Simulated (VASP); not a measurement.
# Si12SN15 (a cell with a defect) in VASP: notebook, part 2 of 2

VASP 6.6.1. Earlier steps stand in the parts before.

### 3 Single point, PBE

Input file INCAR:

```
SYSTEM = Si12SN15
PREC     = Accurate       ! precision mode
ENCUT    = 520            ! plane-wave cutoff, eV
EDIFF    = 1E-6           ! SCF threshold, eV
ISMEAR   = 0              ! smearing method
SIGMA    = 0.01           ! smearing width, eV
LREAL    = .False.        ! projectors in reciprocal space
LASPH    = .True.         ! aspherical terms in the spheres
NELM     = 120            ! most SCF steps
ALGO     = Normal         ! electronic algorithm
ISIF     = 2              ! what is computed and relaxed
LWAVE    = .False.        ! write WAVECAR
LCHARG   = .False.        ! write CHGCAR
GGA      = PE             ! functional
NBANDS   = 84             ! bands
NELECT   = 128.0        
GGA_COMPAT= .False.
```

Input file KPOINTS:

```
Automatic mesh
0
Gamma
  1 1 1
  0.25 0.25 0.25
```

Input file POSCAR:

```
Si12SN15
1.0
    7.6633883300      0.0000000000      0.0000000000
   -3.8316941700      6.6366889800      0.0000000000
    0.0000000000      0.0000000000      5.8522780000
Si N S
12 15 1
Direct
    0.2486439699      0.8403042970      0.3745350866
    0.4122017223      0.2247930692      0.1063932832
    0.8325956094      0.5937132641      0.1240060368
    0.1353231125      0.4520428712      0.3743298824
    0.6033429995      0.7711129623      0.3734572029
    0.7643188989      0.1706722551      0.1233987837
    0.2388002873      0.8182136676      0.8745952660
    0.4123311401      0.2246347920      0.6473662590
    0.8326994470      0.5935506472      0.6275159164
    0.1733537050      0.4085643951      0.8741566304
    0.6014605838      0.7662748176      0.8735008384
    0.7643860698      0.1706554883      0.6278826711
    0.3453582400      0.6805836771      0.3714559210
    0.6668649694      0.3340524953      0.1302432811
    0.9838002041      0.6565558700      0.3757765879
    0.3135904799      0.9679932918      0.1175789015
    0.6772706557      0.6991944067      0.1261185773
    0.0212877943      0.3469320584      0.1155433853
    0.7068119049      0.0318742355      0.3750800245
    0.3416602148      0.6631256763      0.8719686732
    0.6670417024      0.3338028144      0.6293826424
    0.9761287125      0.6730081481      0.8758514106
    0.3145313113      0.9677918294      0.6322192843
    0.6773131285      0.6991440769      0.6208672155
    0.3228519067      0.2945738697      0.8765447849
    0.0210990293      0.3473738092      0.6327078917
    0.7046219065      0.0272120799      0.8751348154
    0.2414125486      0.2365956477      0.3771398771
```

Potentials or basis: VASP PAW PBE potentials, release 64 (Si, N, S).

Launch:

```
$ cat potpaw_PBE.64/Si/POTCAR potpaw_PBE.64/N/POTCAR potpaw_PBE.64/S/POTCAR > POTCAR
$ mpirun -np 1 vasp_std > vasp.out
```

OUTCAR:

```text
SYSTEM = Si12SN15
   PREC = Accurate
   ENCUT = 520
   EDIFF = 1E-6
   ISMEAR = 0
   LREAL = .False.
   LASPH = .True.
   NELM = 120
   ISIF = 2
   GGA = PE
   NELECT = 128.0

 ion  position               nearest neighbor table
   1  0.249  0.840  0.375-  13 1.72  16 1.73  23 1.73  15 1.80   4 2.65   7 2.93   7 2.93   2 3.00
                             8 3.02   5 3.02   3 3.14   9 3.15
   2  0.412  0.225  0.106-  14 1.70  25 1.71  16 1.72  28 2.09   8 2.69   6 2.93   1 3.00   7 3.03
                             3 3.05  10 3.12
   3  0.833  0.594  0.124-  22 1.74  17 1.74  14 1.75  15 1.79   9 2.91   9 2.95   6 3.01   2 3.05
                            11 3.06   7 3.07   5 3.07   1 3.14
   4  0.135  0.452  0.374-  13 1.69  26 1.73  18 1.73  28 2.17  15 2.37   1 2.65   6 2.96  12 2.97
                            10 2.97  10 2.98
[... 742 lines left out ...]

 VOLUME and BASIS-vectors are now :
 -----------------------------------------------------------------------------
  energy-cutoff  :      520.00
  volume of cell :      297.64
      direct lattice vectors                 reciprocal lattice vectors
     7.663388330  0.000000000  0.000000000     0.130490582  0.075338772  0.000000000
    -3.831694170  6.636688980  0.000000000     0.000000000  0.150677545  0.000000000
     0.000000000  0.000000000  5.852278000     0.000000000  0.000000000  0.170873632

 POSITION                                       TOTAL-FORCE (eV/Angst)
 -----------------------------------------------------------------------------------
     -1.31433      5.57684      2.19188        -0.076260     -0.132926      0.047870
      2.29752      1.49188      0.62264        -0.071281      0.112797      0.038805
      4.10558      3.94029      0.72572         0.028795     -0.036566     -0.003324
     -0.69506      3.00007      2.19068        -0.021961      0.008805     -0.065241
      1.66898      5.11764      2.18558         0.018831     -0.107188      0.022099
      5.20331      1.13270      0.72216         0.094772      0.161386     -0.067338
[... 20 lines left out ...]
      5.29552      0.18060      5.12153        -0.017306      0.078839      0.042245
      0.94348      1.57021      2.20713         0.078600      0.060050     -0.073784
 -----------------------------------------------------------------------------------
    total drift:                                0.000170     -0.000277     -0.000178

  FREE ENERGIE OF THE ION-ELECTRON SYSTEM (eV)
  ---------------------------------------------------
  free  energy   TOTEN  =      -229.8955104508 eV

  energy  without entropy=     -229.8955104508  energy(sigma->0) =     -229.89551045
```

OSZICAR:

```text
N       E                     dE             d eps       ncg     rms          rms(c)
DAV:   1     0.605415186453E+03    0.60542E+03   -0.63190E+04  1008   0.141E+03
DAV:   2    -0.206766061096E+03   -0.81218E+03   -0.77897E+03  1276   0.295E+02
DAV:   3    -0.259783936524E+03   -0.53018E+02   -0.52651E+02  1216   0.797E+01
DAV:   4    -0.260874348019E+03   -0.10904E+01   -0.10865E+01  1296   0.119E+01
DAV:   5    -0.260898413108E+03   -0.24065E-01   -0.24035E-01  1208   0.176E+00    0.415E+01
DAV:   6    -0.230034541995E+03    0.30864E+02   -0.11937E+02  1184   0.333E+01    0.199E+01
DAV:   7    -0.230012783310E+03    0.21759E-01   -0.71636E+00  1264   0.838E+00    0.996E+00
DAV:   8    -0.229898178559E+03    0.11460E+00   -0.48234E-01  1200   0.255E+00    0.356E+00
DAV:   9    -0.229890854051E+03    0.73245E-02   -0.10275E-01  1248   0.128E+00    0.696E-01
DAV:  10    -0.229893155191E+03   -0.23011E-02   -0.13123E-02  1280   0.409E-01    0.516E-01
DAV:  11    -0.229895114250E+03   -0.19591E-02   -0.32657E-03  1152   0.222E-01    0.128E-01
DAV:  12    -0.229895405660E+03   -0.29141E-03   -0.87306E-04  1232   0.121E-01    0.690E-02
DAV:  13    -0.229895484390E+03   -0.78730E-04   -0.26352E-04  1256   0.628E-02    0.505E-02
DAV:  14    -0.229895495925E+03   -0.11535E-04   -0.48802E-05  1256   0.305E-02    0.247E-02
DAV:  15    -0.229895508631E+03   -0.12706E-04   -0.21724E-05  1136   0.170E-02    0.807E-03
DAV:  16    -0.229895509936E+03   -0.13045E-05   -0.43423E-06  1144   0.664E-03    0.339E-03
DAV:  17    -0.229895510451E+03   -0.51501E-06   -0.59897E-07   752   0.321E-03
   1 F= -.22989551E+03 E0= -.22989551E+03  d E =-.242097E-26
```

Wall time 5.1 min (1 thread of Intel Xeon 8481C, shared host); peak memory 0.47 GiB.

Results:

* Free energy: -229.8955 eV
* Largest force: 0.199 eV/Å

Forces in eV/Å, atoms in the order of the input:
```
Si  -0.076 -0.133  0.048
Si  -0.071  0.113  0.039
Si   0.029 -0.037 -0.003
Si  -0.022  0.009 -0.065
Si   0.019 -0.107  0.022
Si   0.095  0.161 -0.067
Si  -0.102 -0.088  0.045
Si  -0.045  0.072 -0.070
Si   0.010 -0.028  0.014
Si  -0.020  0.018  0.026
Si   0.022 -0.102  0.016
Si   0.086  0.125 -0.043
N   -0.003  0.006  0.084
N    0.039 -0.030 -0.121
N    0.122  0.108 -0.034
N    0.030 -0.124 -0.027
N   -0.047  0.029  0.054
N   -0.130 -0.090  0.085
N   -0.009  0.057  0.052
N   -0.009 -0.018  0.063
N    0.028  0.016 -0.088
N    0.095  0.095 -0.044
N   -0.019 -0.085 -0.033
N   -0.031  0.016  0.039
N    0.037 -0.013 -0.011
N   -0.090 -0.109  0.055
N   -0.017  0.079  0.042
S    0.079  0.060 -0.074
```

Levels at points of the mesh, in eV from the Fermi level:
| k point | band 62 | band 63 | band 64 | band 65 | band 66 | band 67 |
| --- | --- | --- | --- | --- | --- | --- |
| (0.25, 0.25, 0.25) | -0.52 | -0.33 | -0.18 | 4.66 | 4.88 | 5.25 |

Caveat: the cell carries a net charge on a neutralising background, which shifts energy and pressure; the cell is charged against a uniform background, so pressure and absolute levels hang on convention.

### 4 Single point, PBE

Input file INCAR:

```
ALGO = Normal
EDIFF = 1E-6
ENCUT = 520
GGA = PE
GGA_COMPAT = False
ISIF = 2
ISMEAR = 0
LASPH = True
LCHARG = False
LREAL = False
LWAVE = False
NBANDS = 84
NELECT = 128.0
NELM = 120
PREC = Accurate
SIGMA = 0.01
```

KPOINTS is that of step 3.

Edit POSCAR of step 3 so:

```diff
@@ -2,5 +2,5 @@
 1.0
-    7.6633883300      0.0000000000      0.0000000000
-   -3.8316941700      6.6366889800      0.0000000000
-    0.0000000000      0.0000000000      5.8522780000
+    7.6633883346      0.0000000000      0.0000000000
+   -3.8316941673      6.6366889768      0.0000000000
+    0.0000000000      0.0000000000      5.8522779955
 Si N S
```

Launch:

```
$ cat potpaw_PBE.64/Si/POTCAR potpaw_PBE.64/N/POTCAR potpaw_PBE.64/S/POTCAR > POTCAR
$ mpirun -np 1 vasp_std > vasp.out
```

Wall time 3.8 min (1 thread of Intel Xeon 8481C, shared host); peak memory 0.47 GiB.

Results (log left out):

- Free energy: -229.8955 eV
- Largest force: 0.199 eV/Å

Forces on the atoms (eV/Å):
```
Si  -0.076 -0.133  0.048
Si  -0.071  0.113  0.039
Si   0.029 -0.037 -0.003
Si  -0.022  0.009 -0.065
Si   0.019 -0.107  0.022
Si   0.095  0.161 -0.067
Si  -0.102 -0.088  0.045
Si  -0.045  0.072 -0.070
Si   0.010 -0.028  0.014
Si  -0.020  0.018  0.026
Si   0.022 -0.102  0.016
Si   0.086  0.125 -0.043
N   -0.003  0.006  0.084
N    0.039 -0.030 -0.121
N    0.122  0.108 -0.034
N    0.030 -0.124 -0.027
N   -0.047  0.029  0.054
N   -0.130 -0.090  0.085
N   -0.009  0.057  0.052
N   -0.009 -0.018  0.063
N    0.028  0.016 -0.088
N    0.095  0.095 -0.044
N   -0.019 -0.085 -0.033
N   -0.031  0.016  0.039
N    0.037 -0.013 -0.011
N   -0.090 -0.109  0.055
N   -0.017  0.079  0.042
S    0.079  0.060 -0.074
```

Levels at points of the mesh, in eV from the Fermi level:
```
           k point  band 62  band 63  band 64  band 65  band 66  band 67
(0.25, 0.25, 0.25)    -0.52    -0.33    -0.18     4.66     4.88     5.25
```

Caveat: the cell carries a net charge on a neutralising background, which shifts energy and pressure; the cell is charged against a uniform background, so pressure and absolute levels hang on convention.
